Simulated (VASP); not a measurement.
# FeCo (Wairauite) (Pm-3m) in VASP: single point with PBEsol

Aim: the single point of FeCo (Wairauite) with PBEsol.

Program: VASP 6.6.1. These are calculated values, not measurements. Logs are shortened: lines on timing, memory, paths and dates and some standing lists are left out, and cuts for length are marked.

## 1. The crystal as given

The structure is cubic, space group Pm-3m (No. 221). Conventional cell: a = 2.857 Å, b = 2.857 Å, c = 2.857 Å, α = 90.00°, β = 90.00°, γ = 90.00°. Around Fe (site symmetry m-3m) lie 8 Co at 2.47 Å. Around Co (site symmetry m-3m) lie 8 Fe at 2.47 Å.

## 2. Single point, PBEsol, collinear spin, typed start

File INCAR:

```
PREC     = Accurate       # precision mode
ENCUT    = 520            # plane-wave cutoff, eV
EDIFF    = 1E-7           # SCF threshold, eV
ISMEAR   = 0              # smearing method
SIGMA    = 0.1            # smearing width, eV
LREAL    = False          # projectors in reciprocal space
LASPH    = True           # aspherical terms in the spheres
NELM     = 150            # most SCF steps
ALGO     = Normal         # electronic algorithm
ISIF     = 2              # what is computed and relaxed
LWAVE    = False          # write WAVECAR
LCHARG   = False          # write CHGCAR
ISPIN    = 2              # spin polarisation
MAGMOM   = 4 3            # initial moments
LORBIT   = 11             # projections on sites
LMAXMIX  = 4              # l up to which the mixer works
GGA      = PS             # functional
NBANDS   = 20             # bands
```

File KPOINTS:

```
regular mesh
0
Gamma
  6 6 6
```

File POSCAR:

```
FeCo
1.0
    2.8570000000      0.0000000000      0.0000000000
    0.0000000000      2.8570000000      0.0000000000
    0.0000000000      0.0000000000      2.8570000000
Fe Co
1 1
Direct
    0.5000000000      0.5000000000      0.5000000000
    0.0000000000      0.0000000000      0.0000000000
```

Potentials or basis: VASP PAW PBE potentials, release 64 (Fe, Co).

Command:

```console
> cat potpaw_PBE.64/Fe/POTCAR potpaw_PBE.64/Co/POTCAR > POTCAR
> mpirun -np 1 vasp_std > vasp.out
```

OUTCAR:

```text
PREC = Accurate
   ENCUT = 520
   EDIFF = 1E-7
   ISMEAR = 0
   LREAL = False
   LASPH = True
   NELM = 150
   ISIF = 2
   ISPIN = 2
   LORBIT = 11
   GGA = PS

 ion  position               nearest neighbor table
   1  0.500  0.500  0.500-   2 2.47   2 2.47   2 2.47   2 2.47   2 2.47   2 2.47   2 2.47   2 2.47

   2  0.000  0.000  0.000-   1 2.47   1 2.47   1 2.47   1 2.47   1 2.47   1 2.47   1 2.47   1 2.47

  LATTYP: Found a simple cubic cell.
 ALAT       =     2.8570000000

  Lattice vectors:

 A1 = (   2.8570000000,   0.0000000000,   0.0000000000)
 A2 = (   0.0000000000,   2.8570000000,   0.0000000000)
 A3 = (   0.0000000000,   0.0000000000,   2.8570000000)

Analysis of symmetry for initial positions (statically):
=====================================================================
 Subroutine PRICEL returns:
 Original cell was already a primitive cell.

 Routine SETGRP: Setting up the symmetry group for a
 simple cubic supercell.

 Subroutine GETGRP returns: Found 48 space group operations
 (whereof 48 operations were pure point group operations)
 out of a pool of 48 trial point group operations.

The static configuration has the point symmetry O_h .

Analysis of symmetry for dynamics (positions and initial velocities):
=====================================================================
 Subroutine PRICEL returns:
 Original cell was already a primitive cell.

 Routine SETGRP: Setting up the symmetry group for a
 simple cubic supercell.

 Subroutine GETGRP returns: Found 48 space group operations
 (whereof 48 operations were pure point group operations)
 out of a pool of 48 trial point group operations.

The dynamic configuration has the point symmetry O_h .

Analysis of structural, dynamic, and magnetic symmetry:
=====================================================================
 Subroutine PRICEL returns:
 Original cell was already a primitive cell.

 Routine SETGRP: Setting up the symmetry group for a
 simple cubic supercell.

 Subroutine GETGRP returns: Found 48 space group operations
 (whereof 48 operations were pure point group operations)
 out of a pool of 48 trial point group operations.

The overall configuration has the point symmetry O_h .

 Subroutine INISYM returns: Found 48 space group operations
 (whereof 48 operations are pure point group operations),
 and found     1 'primitive' translations

----------------------------------------------------------------------------------------

                                     Primitive cell

  volume of cell :      23.3201

  direct lattice vectors                    reciprocal lattice vectors
     2.857000000  0.000000000  0.000000000     0.350017501  0.000000000  0.000000000
     0.000000000  2.857000000  0.000000000     0.000000000  0.350017501  0.000000000
     0.000000000  0.000000000  2.857000000     0.000000000  0.000000000  0.350017501

  length of vectors
     2.857000000  2.857000000  2.857000000     0.350017501  0.350017501  0.350017501

  position of ions in fractional coordinates (direct lattice)
     0.500000000  0.500000000  0.500000000
     0.000000000  0.000000000  0.000000000

  ion indices of the primitive-cell ions
   primitive index   ion index
                 1           1
                 2           2

----------------------------------------------------------------------------------------

 KPOINTS: regular mesh

Automatic generation of k-mesh.
 Grid dimensions read from file:
 generate k-points for:    6    6    6

 Generating k-lattice:

  Cartesian coordinates                     Fractional coordinates (reciprocal lattice)
     0.058336250  0.000000000  0.000000000     0.166666667  0.000000000  0.000000000
     0.000000000  0.058336250  0.000000000     0.000000000  0.166666667  0.000000000
     0.000000000  0.000000000  0.058336250     0.000000000  0.000000000  0.166666667

  Length of vectors
     0.058336250  0.058336250  0.058336250

  Shift w.r.t. Gamma in fractional coordinates (k-lattice)
     0.000000000  0.000000000  0.000000000

 Subroutine IBZKPT returns following result:
 ===========================================

 Found     20 irreducible k-points:

 Following reciprocal coordinates:
            Coordinates               Weight
  0.000000  0.000000  0.000000      1.000000
  0.166667  0.000000  0.000000      6.000000
  0.333333  0.000000  0.000000      6.000000
  0.500000  0.000000  0.000000      3.000000
  0.166667  0.166667  0.000000     12.000000
  0.333333  0.166667  0.000000     24.000000
[... 12 lines left out ...]
  0.500000  0.500000  0.333333      6.000000
  0.500000  0.500000  0.500000      1.000000
   k-points           NKPTS =     20   k-points in BZ     NKDIM =     20   number of bands    NBANDS=     20
   number of dos      NEDOS =    301   number of ions     NIONS =      2
   total plane-waves  NPLWV =  13824
   dimension x,y,z NGX =    24 NGY =   24 NGZ =   24
   dimension x,y,z NGXF=    48 NGYF=   48 NGZF=   48
   ions per type =               1   1
   NGX,Y,Z   is equivalent  to a cutoff of  13.97, 13.97, 13.97 a.u.
   NGXF,Y,Z  is equivalent  to a cutoff of  27.93, 27.93, 27.93 a.u.
 SYSTEM =  unknown system
   PREC   = accura    normal or accurate (medium, high low for compatibility)
   ISTART =      0    job   : 0-new  1-cont  2-samecut
   ICHARG =      2    charge: 1-file 2-atom 10-const
   ISPIN  =      2    spin polarized calculation?
   LNONCOLLINEAR =      F non collinear calculations
   LSORBIT =      F    spin-orbit coupling
   LASPH  =      T    aspherical Exc in radial PAW
   ENCUT  =  520.0 eV  38.22 Ry    6.18 a.u.   5.31  5.31  5.31*2*pi/ulx,y,z
   NELM   =    150;   NELMIN=  2; NELMDL= -5     # of ELM steps
   EDIFF  = 0.1E-06   stopping-criterion for ELM
   LREAL  =      F    real-space projection
   EDIFFG = 0.1E-05   stopping-criterion for IOM
   NSW    =      0    number of steps for IOM
   IBRION =     -1    ionic relax: 0-MD 1-quasi-New 2-CG
   NFREE  =      0    steps in history (QN), initial steepest desc. (CG)
   ISIF   =      2    stress and relaxation
   ISYM   =      2    0-nonsym 1-usesym 2-fastsym
   POTIM  = 0.5000    time-step for ionic-motion
   TEBEG  =    0.0;   TEEND  =   0.0 temperature during run
   PSTRESS=    0.0 pullay stress
   NELECT =      17.0000    total number of electrons
   NUPDOWN=      -1.0000    fix difference up-down
   EMIN   =  10.00;   EMAX   =-10.00  energy-range for DOS
   EFERMI =   0.00;   METHOD = LEGACY
   ISMEAR =     0;   SIGMA  =   0.10  broadening in eV -4-tet -1-fermi 0-gaus
   EFERMI_NEDOS =   21; number of points for ismear=-14 and -15
   IALGO  =     38    algorithm
   IMIX   =      4    mixing-type and parameters
     AMIX     =   0.40;   BMIX     =  1.00
     AMIX_MAG =   1.60;   BMIX_MAG =  1.00
  volume/ion in A,a.u.               =      11.66        78.69
  Fermi-wavevector in a.u.,A,eV,Ry     =   1.473378  2.784281 29.536115  2.170843
  Thomas-Fermi vector in A             =   2.588279
   LORBIT       =     11    0 simple, 1 ext, 2 COOP (PROOUT), +10 PAW based schemes
   GGA     = PS    functional components
   LHFCALC =     F    Hartree Fock is set to
   AEXX    =    0.0000 exact exchange contribution
   IVDW    =     0    specifies the selected vdW correction
   LEPSILON=     F    determine dielectric tensor
   LRPA    =     F    only Hartree local field effects (RPA)
 spin polarized calculation
 Gauss-broadening in eV      SIGMA  =   0.10
  energy-cutoff  :      520.00
  volume of cell :       23.32
 maximum number of plane-waves:       645
 NGX is ok and might be reduce to    24
   NGX = 11   NGY = 11   NGZ = 11

 number of electron      16.9999996 magnetization       4.7229995

 Free energy of the ion-electron system (eV)
  ---------------------------------------------------
  ext. energy  EPLUGINS =         0.00000000
  ---------------------------------------------------
  free energy    TOTEN  =       -16.64579307 eV

  energy without entropy =      -16.63948452  energy(sigma->0) =      -16.64263879

 E-fermi :   7.7062     XC(G=0): -13.1424

 val. band max:        7.6753761071   @ k =   0.5000   0.1667   0.1667
 cond. band min:       7.7486483817   @ k =   0.3333   0.1667   0.0000
 fundamental gap:      0.0732722746
 Fermi energy:         7.7062274215

 spin component 1

 k-point     1 :       0.0000    0.0000    0.0000
  band No.  band energies     occupation
      1      -1.2853      1.00000
      2       2.3900      1.00000
      3       2.3900      1.00000
      4       4.6368      1.00000
      5       4.6368      1.00000
      6       4.6368      1.00000
[... 12 lines left out ...]
     19      32.0049      0.00000
     20      32.0049      0.00000
[... 415 lines left out ...]
 k-point    20 :       0.5000    0.5000    0.5000
  band No.  band energies     occupation
      1       3.6574      1.00000
      2       3.6574      1.00000
      3       3.6574      1.00000
      4       3.9868      1.00000
      5       3.9868      1.00000
      6       3.9868      1.00000
[... 12 lines left out ...]
     19      43.5128      0.00000
     20      45.6234      0.00000
 Fermi energy:         7.7062274215

 spin component 2

 k-point     1 :       0.0000    0.0000    0.0000
  band No.  band energies     occupation
      1      -0.9759      1.00000
      2       4.3223      1.00000
      3       4.3223      1.00000
      4       6.6540      1.00000
      5       6.6540      1.00000
      6       6.6540      1.00000
[... 12 lines left out ...]
     19      31.9809      0.00000
     20      31.9809      0.00000
[... 415 lines left out ...]
 k-point    20 :       0.5000    0.5000    0.5000
  band No.  band energies     occupation
      1       5.2368      1.00000
      2       5.2368      1.00000
      3       5.2368      1.00000
      4       5.6036      1.00000
      5       5.6037      1.00000
      6       5.6037      1.00000
[... 12 lines left out ...]
     19      45.5902      0.00000
     20      45.6411      0.00000

------------------------ aborting loop because EDIFF is reached ----------------------------------------

  FORCE on cell =-STRESS in cart. coord.  units (eV):
  Direction    XX          YY          ZZ          XY          YZ          ZX
  --------------------------------------------------------------------------------------
  -------------------------------------------------------------------------------------
  Total       -1.5024411     -1.5024411     -1.5024411     -0.0000000      0.0000000     -0.0000000
  in kB     -103.2231994   -103.2231994   -103.2231994     -0.0000000      0.0000000     -0.0000000
  external PRESSURE =    -103.2231994 kB  Pullay stress =       0.0000000 kB

 VOLUME and BASIS-vectors are now :
 -----------------------------------------------------------------------------
  energy-cutoff  :      520.00
  volume of cell :       23.32
      direct lattice vectors                 reciprocal lattice vectors
     2.857000000  0.000000000  0.000000000     0.350017501  0.000000000  0.000000000
     0.000000000  2.857000000  0.000000000     0.000000000  0.350017501  0.000000000
     0.000000000  0.000000000  2.857000000     0.000000000  0.000000000  0.350017501

 POSITION                                       TOTAL-FORCE (eV/Angst)
 -----------------------------------------------------------------------------------
      1.42850      1.42850      1.42850         0.000000      0.000000      0.000000
      0.00000      0.00000      0.00000         0.000000      0.000000      0.000000
 -----------------------------------------------------------------------------------
    total drift:                                0.000000      0.000000     -0.000000

  FREE ENERGIE OF THE ION-ELECTRON SYSTEM (eV)
  ---------------------------------------------------
  free  energy   TOTEN  =       -16.6457930724 eV

  energy  without entropy=      -16.6394845158  energy(sigma->0) =      -16.64263879

 total charge

# of ion       s       p       d       tot
------------------------------------------
    1        0.473   0.528   6.123   7.125
    2        0.482   0.507   7.221   8.210
--------------------------------------------------
tot          0.955   1.035  13.345  15.335

 magnetization (x)

# of ion       s       p       d       tot
------------------------------------------
    1        0.004  -0.017   2.880   2.867
    2       -0.005  -0.027   1.867   1.835
--------------------------------------------------
tot         -0.001  -0.044   4.747   4.702
```

Run time: 12 s. Hardware: 1 thread of Intel Xeon 6975P-C (Granite Rapids), shared host; peak memory 0.15 GiB.

What came out:

| Property | Result |
| --- | --- |
| Free energy | -16.6458 eV |
| Pressure | -10.3 GPa |
| Band gap on the k mesh | none (metal or under the smearing width) |
| Net moment | 4.72 μB per cell |
| Site moments | Fe +2.87; Co +1.83 μB |
| Valence electrons inside the program's atomic spheres | Fe 7.12; Co 8.21 |

Caveat: the k mesh is coarse (spacing up to 0.37 Å⁻¹), so the values aren't converged; the PAW data sets were made with another functional, which shifts forces and pressure a little.
